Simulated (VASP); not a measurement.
# TiOs (Pm-3m) in VASP: a series of runs, part 2 of 3

VASP 6.6.1. Earlier steps stand in the parts before.

## 3. Single point, PBEsol (the relaxed cell repeated 2 times)

INCAR

```
SYSTEM = TiOs
ALGO = Normal ; EDIFF = 1E-6
ENCUT = 520 ; GGA = PS
ISIF = 2 ; ISMEAR = 0
LASPH = .True. ; LCHARG = .False.
LREAL = .False. ; LWAVE = .False.
NBANDS = 28 ; NELM = 100
PREC = Accurate ; SIGMA = 0.15
```

KPOINTS

```
k-points
0
Gamma
  12 8 8
  0 0 0
```

POSCAR

```
TiOs
1.0
   -3.0620687101      0.0000000000      0.0000000000
    0.0000000000      3.0620687101      3.0620687101
    0.0000000000      3.0620687101     -3.0620687101
Ti Os
2 2
Direct
    0.5000000000      0.5000000000      0.0000000000
    0.5000000000      0.0000000000      0.5000000000
    0.0000000000      0.5000000000      0.5000000000
    0.0000000000      0.0000000000      0.0000000000
```

Potentials or basis: VASP PAW PBE potentials, release 64 (Ti_sv, Os).

On the command line:

```bash
$ cat potpaw_PBE.64/Ti_sv/POTCAR potpaw_PBE.64/Os/POTCAR > POTCAR
$ mpirun -np 1 vasp_std > vasp.out
```

OUTCAR:

```text
SYSTEM = TiOs
   EDIFF = 1E-6
   ENCUT = 520
   GGA = PS
   ISIF = 2
   ISMEAR = 0
   LASPH = .True.
   LREAL = .False.
   NELM = 100
   PREC = Accurate

 ion  position               nearest neighbor table
   1  0.500  0.500  0.000-   3 2.65   4 2.65   3 2.65   4 2.65   3 2.65   4 2.65   3 2.65   4 2.65

   2  0.500  0.000  0.500-   3 2.65   4 2.65   4 2.65   3 2.65   3 2.65   4 2.65   4 2.65   3 2.65

   3  0.000  0.500  0.500-   1 2.65   2 2.65   1 2.65   2 2.65   1 2.65   2 2.65   1 2.65   2 2.65
                             4 3.06   4 3.06   4 3.06   4 3.06
   4  0.000  0.000  0.000-   1 2.65   2 2.65   2 2.65   1 2.65   1 2.65   2 2.65   2 2.65   1 2.65
                             3 3.06   3 3.06   3 3.06   3 3.06

  LATTYP: Found a simple tetragonal cell.
 ALAT       =     4.3304190987
 C/A-ratio  =     0.7071067812

  Lattice vectors:

 A1 = (   0.0000000000,   3.0620687101,   3.0620687101)
 A2 = (   0.0000000000,   3.0620687101,  -3.0620687101)
 A3 = (  -3.0620687101,   0.0000000000,   0.0000000000)

Analysis of symmetry for initial positions (statically):
=====================================================================
 Subroutine PRICEL returns following result:
[... 188 lines left out ...]
  ---------------------------------------------------
  free energy    TOTEN  =       -44.05413730 eV

  energy without entropy =      -44.04461459  energy(sigma->0) =      -44.04937595

 E-fermi :   9.4916     XC(G=0): -13.3213

 val. band max:        9.4699050964   @ k =   0.0833   0.1250   0.0000
 cond. band min:       9.4916714791   @ k =   0.0833   0.1250   0.1250
 fundamental gap:      0.0217663828
 Fermi energy:         9.4916430956

 k-point     1 :       0.0000    0.0000    0.0000
  band No.  band energies     occupation
      1     -47.2422      2.00000
      2     -47.1949      2.00000
      3     -23.6854      2.00000
      4     -23.6854      2.00000
      5     -23.4829      2.00000
      6     -23.4818      2.00000
[... 733 lines left out ...]
     27      12.1084      0.00000
     28      12.3910      0.00000

 [... further k-points ...]
[... 5 lines left out ...]
  --------------------------------------------------------------------------------------
  -------------------------------------------------------------------------------------
  Total        0.0082354     -0.0992185     -0.0992185      0.0000000      0.0000000      0.0000000
  in kB        0.2297840     -2.7683986     -2.7683986      0.0000000      0.0000000      0.0000000
  external PRESSURE =      -1.7690044 kB  Pullay stress =       0.0000000 kB

 VOLUME and BASIS-vectors are now :
 -----------------------------------------------------------------------------
  energy-cutoff  :      520.00
  volume of cell :       57.42
      direct lattice vectors                 reciprocal lattice vectors
    -3.062068710  0.000000000  0.000000000    -0.326576604  0.000000000  0.000000000
     0.000000000  3.062068710  3.062068710     0.000000000  0.163288302  0.163288302
     0.000000000  3.062068710 -3.062068710     0.000000000  0.163288302 -0.163288302

 POSITION                                       TOTAL-FORCE (eV/Angst)
 -----------------------------------------------------------------------------------
     -1.53103      1.53103      1.53103         0.000000     -0.000000     -0.000000
     -1.53103      1.53103     -1.53103         0.000000      0.000000      0.000000
      0.00000      3.06207      0.00000        -0.000000      0.000000     -0.000000
      0.00000      0.00000      0.00000        -0.000000      0.000000     -0.000000
 -----------------------------------------------------------------------------------
    total drift:                               -0.000000     -0.000000      0.000000

  FREE ENERGIE OF THE ION-ELECTRON SYSTEM (eV)
  ---------------------------------------------------
  free  energy   TOTEN  =       -44.0541373031 eV

  energy  without entropy=      -44.0446145919  energy(sigma->0) =      -44.04937595
```

OSZICAR:

```text
N       E                     dE             d eps       ncg     rms          rms(c)
DAV:   1     0.467206895057E+03    0.46721E+03   -0.19738E+04  5968   0.167E+03
DAV:   2     0.134070737193E+02   -0.45380E+03   -0.43924E+03  5948   0.517E+02
DAV:   3    -0.446747381926E+02   -0.58082E+02   -0.56003E+02 10524   0.157E+02
DAV:   4    -0.482791587727E+02   -0.36044E+01   -0.35860E+01  7836   0.378E+01
DAV:   5    -0.484384921882E+02   -0.15933E+00   -0.15925E+00  8632   0.633E+00    0.236E+01
DAV:   6    -0.453881713356E+02    0.30503E+01   -0.19821E+01  7852   0.390E+01    0.146E+01
DAV:   7    -0.445755613042E+02    0.81261E+00   -0.10883E+01  8208   0.224E+01    0.609E+00
DAV:   8    -0.440426735834E+02    0.53289E+00   -0.24445E+00  7764   0.128E+01    0.175E+00
DAV:   9    -0.440527030943E+02   -0.10030E-01   -0.20543E-01  8192   0.335E+00    0.643E-01
DAV:  10    -0.440543783609E+02   -0.16753E-02   -0.12331E-02  7908   0.868E-01    0.269E-01
DAV:  11    -0.440542731790E+02    0.10518E-03   -0.12078E-03  6872   0.372E-01    0.111E-01
DAV:  12    -0.440541354087E+02    0.13777E-03   -0.82342E-04  8020   0.210E-01    0.189E-02
DAV:  13    -0.440541386295E+02   -0.32209E-05   -0.64902E-05  9048   0.725E-02    0.167E-02
DAV:  14    -0.440541372549E+02    0.13746E-05   -0.11327E-05  7428   0.234E-02    0.329E-03
DAV:  15    -0.440541373031E+02   -0.48146E-07   -0.32227E-07  3816   0.516E-03
   1 F= -.44054137E+02 E0= -.44049376E+02  d E =-.952271E-02
```

stdout:

```text
POSCAR found type information on POSCAR TiOs
 POSCAR found :  2 types and       4 ions
 scaLAPACK will be used
 -----------------------------------------------------------------------------
|                                                                             |
|                                                                             |
|     You enforced a specific xc type in the INCAR file but a different       |
|     I HOPE YOU KNOW WHAT YOU ARE DOING!                                     |
|                                                                             |
 -----------------------------------------------------------------------------

 LDA part: xc-table for (Slater+PW92), standard interpolation
 POSCAR, INCAR and KPOINTS ok, starting setup
 FFT: planning ... GRIDC
 FFT: planning ... GRID_SOFT
 FFT: planning ... GRID
 WAVECAR not read
 entering main loop
```

Run time: 50 s. Hardware: 1 thread of Intel Xeon 6975P-C (Granite Rapids), shared host; peak memory 0.28 GiB.

Results:

| Property | Result |
| --- | --- |
| Free energy | -44.0541 eV |
| Pressure | -0.2 GPa |
| Band gap on the k mesh | none (metal or under the smearing width) |

Caveat: the PAW data sets were made with another functional, which shifts forces and pressure a little; the run breaks the cell's symmetry a little.

## 4. Single point, PBEsol

INCAR

```
SYSTEM = TiOs
  ALGO = Fast
  EDIFF = 1E-7
  ENCUT = 520
  GGA = PS
  ISIF = 2
  ISMEAR = 0
  LASPH = .TRUE.
  LCHARG = .FALSE.
  LREAL = .FALSE.
  LWAVE = .FALSE.
  NBANDS = 17
  NELM = 60
  PREC = Accurate
  SIGMA = 0.1
```

KPOINTS

```
k-points
0
G
  14 14 14
  0 0 0
```

POSCAR

```
TiOs
1.0
    3.0620687101      0.0000000000      0.0000000000
    0.0000000000      3.0620687101      0.0000000000
    0.0000000000      0.0000000000      3.0620687101
Ti Os
1 1
Direct
    0.5000000000      0.5000000000      0.5000000000
    0.0000000000      0.0000000000      0.0000000000
```

Potentials or basis: VASP PAW PBE potentials, release 64 (Ti_sv, Os).

On the command line:

```bash
$ cat potpaw_PBE.64/Ti_sv/POTCAR potpaw_PBE.64/Os/POTCAR > POTCAR
$ mpirun -np 1 vasp_std > vasp.out
```

OUTCAR:

```text
SYSTEM = TiOs
   EDIFF = 1E-7
   ENCUT = 520
   GGA = PS
   ISIF = 2
   ISMEAR = 0
   LASPH = .TRUE.
   LREAL = .FALSE.
   NELM = 60
   PREC = Accurate

 ion  position               nearest neighbor table
   1  0.500  0.500  0.500-   2 2.65   2 2.65   2 2.65   2 2.65   2 2.65   2 2.65   2 2.65   2 2.65

   2  0.000  0.000  0.000-   1 2.65   1 2.65   1 2.65   1 2.65   1 2.65   1 2.65   1 2.65   1 2.65

  LATTYP: Found a simple cubic cell.
 ALAT       =     3.0620687101

  Lattice vectors:

 A1 = (   3.0620687101,   0.0000000000,   0.0000000000)
 A2 = (   0.0000000000,   3.0620687101,   0.0000000000)
 A3 = (   0.0000000000,   0.0000000000,   3.0620687101)

Analysis of symmetry for initial positions (statically):
=====================================================================
 Subroutine PRICEL returns:
 Original cell was already a primitive cell.

 Routine SETGRP: Setting up the symmetry group for a
 simple cubic supercell.

 Subroutine GETGRP returns: Found 48 space group operations
 (whereof 48 operations were pure point group operations)
 out of a pool of 48 trial point group operations.

The static configuration has the point symmetry O_h .

Analysis of symmetry for dynamics (positions and initial velocities):
=====================================================================
 Subroutine PRICEL returns:
 Original cell was already a primitive cell.

 Routine SETGRP: Setting up the symmetry group for a
 simple cubic supercell.

 Subroutine GETGRP returns: Found 48 space group operations
 (whereof 48 operations were pure point group operations)
 out of a pool of 48 trial point group operations.

The dynamic configuration has the point symmetry O_h .

 Subroutine INISYM returns: Found 48 space group operations
 (whereof 48 operations are pure point group operations),
 and found     1 'primitive' translations

----------------------------------------------------------------------------------------

                                     Primitive cell

[... 106 lines left out ...]
   EFERMI_NEDOS =   21; number of points for ismear=-14 and -15
   IALGO  =     68    algorithm
   IMIX   =      4    mixing-type and parameters
     AMIX     =   0.40;   BMIX     =  1.00
     AMIX_MAG =   1.60;   BMIX_MAG =  1.00
  volume/ion in A,a.u.               =      14.36        96.87
  Fermi-wavevector in a.u.,A,eV,Ry     =   1.451231  2.742429 28.654844  2.106072
  Thomas-Fermi vector in A             =   2.568752
   LORBIT       =      0    0 simple, 1 ext, 2 COOP (PROOUT), +10 PAW based schemes
   GGA     = PS    functional components
   LHFCALC =     F    Hartree Fock is set to
   AEXX    =    0.0000 exact exchange contribution
   IVDW    =     0    specifies the selected vdW correction
   LEPSILON=     F    determine dielectric tensor
   LRPA    =     F    only Hartree local field effects (RPA)
 non-spin polarized calculation
 RMM-DIIS sequential band-by-band and
 Gauss-broadening in eV      SIGMA  =   0.10
  energy-cutoff  :      520.00
  volume of cell :       28.71
 maximum number of plane-waves:       804
 NGX is ok and might be reduce to    24
   NGX = 11   NGY = 11   NGZ = 11

 number of electron      20.0000007 magnetization

 Free energy of the ion-electron system (eV)
  ---------------------------------------------------
  ext. energy  EPLUGINS =         0.00000000
  ---------------------------------------------------
  free energy    TOTEN  =       -22.02513956 eV

  energy without entropy =      -22.02302369  energy(sigma->0) =      -22.02408163

 E-fermi :   9.4821     XC(G=0): -13.3218

 val. band max:        9.4601452579   @ k =   0.3571   0.0714   0.0000
 cond. band min:       9.4886354592   @ k =   0.5000   0.3571   0.0000
 fundamental gap:      0.0284902013
 Fermi energy:         9.4821363911

 k-point     1 :       0.0000    0.0000    0.0000
  band No.  band energies     occupation
      1     -47.2510      2.00000
      2     -23.4903      2.00000
      3     -23.4903      2.00000
      4     -23.4903      2.00000
      5       0.8522      2.00000
      6       4.0744      2.00000
[... 457 lines left out ...]
      4     -23.4766      2.00000
      5       3.5843      2.00000
      6       5.1685      2.00000
[... 9 lines left out ...]
     16      14.6838      0.00000
     17      20.4677      0.00000

 [... further k-points ...]
[... 5 lines left out ...]
  --------------------------------------------------------------------------------------
  -------------------------------------------------------------------------------------
  Total       -0.0090468     -0.0090468     -0.0090468     -0.0000000      0.0000000     -0.0000000
  in kB       -0.5048487     -0.5048487     -0.5048487     -0.0000000      0.0000000     -0.0000000
  external PRESSURE =      -0.5048487 kB  Pullay stress =       0.0000000 kB

 VOLUME and BASIS-vectors are now :
 -----------------------------------------------------------------------------
  energy-cutoff  :      520.00
  volume of cell :       28.71
      direct lattice vectors                 reciprocal lattice vectors
     3.062068710  0.000000000  0.000000000     0.326576604  0.000000000  0.000000000
     0.000000000  3.062068710  0.000000000     0.000000000  0.326576604  0.000000000
     0.000000000  0.000000000  3.062068710     0.000000000  0.000000000  0.326576604

 POSITION                                       TOTAL-FORCE (eV/Angst)
 -----------------------------------------------------------------------------------
      1.53103      1.53103      1.53103         0.000000      0.000000      0.000000
      0.00000      0.00000      0.00000         0.000000      0.000000      0.000000
 -----------------------------------------------------------------------------------
    total drift:                                0.000000      0.000000     -0.000000

  FREE ENERGIE OF THE ION-ELECTRON SYSTEM (eV)
  ---------------------------------------------------
  free  energy   TOTEN  =       -22.0251395641 eV

  energy  without entropy=      -22.0230236864  energy(sigma->0) =      -22.02408163
```

It took 38 s on 1 thread of Intel Xeon 6975P-C (Granite Rapids), shared host; peak memory 0.18 GiB.

Results:

```yaml
Free_energy: -22.0251 eV
Pressure: -0.1 GPa
Band_gap_on_the_k_mesh: none (metal or under the smearing width)
```

Levels at points of the mesh, in eV from the Fermi level:
| k point | band 8 | band 9 | band 10 | band 11 | band 12 | band 13 |
| --- | --- | --- | --- | --- | --- | --- |
| (0.00, 0.00, 0.00) | -1.35 | -1.35 | -1.35 | 1.89 | 1.89 | 3.78 |
| (0.50, 0.00, 0.00) | -1.66 | -1.66 | -0.92 | -0.09 | 0.67 | 0.67 |
| (0.50, 0.50, 0.00) | -3.24 | 0.96 | 0.96 | 1.15 | 1.25 | 2.20 |
| (0.50, 0.50, 0.50) | -1.59 | -1.59 | -1.59 | 1.37 | 1.37 | 3.07 |

Caveat: the PAW data sets were made with another functional, which shifts forces and pressure a little.

[end of part 2 of 3]
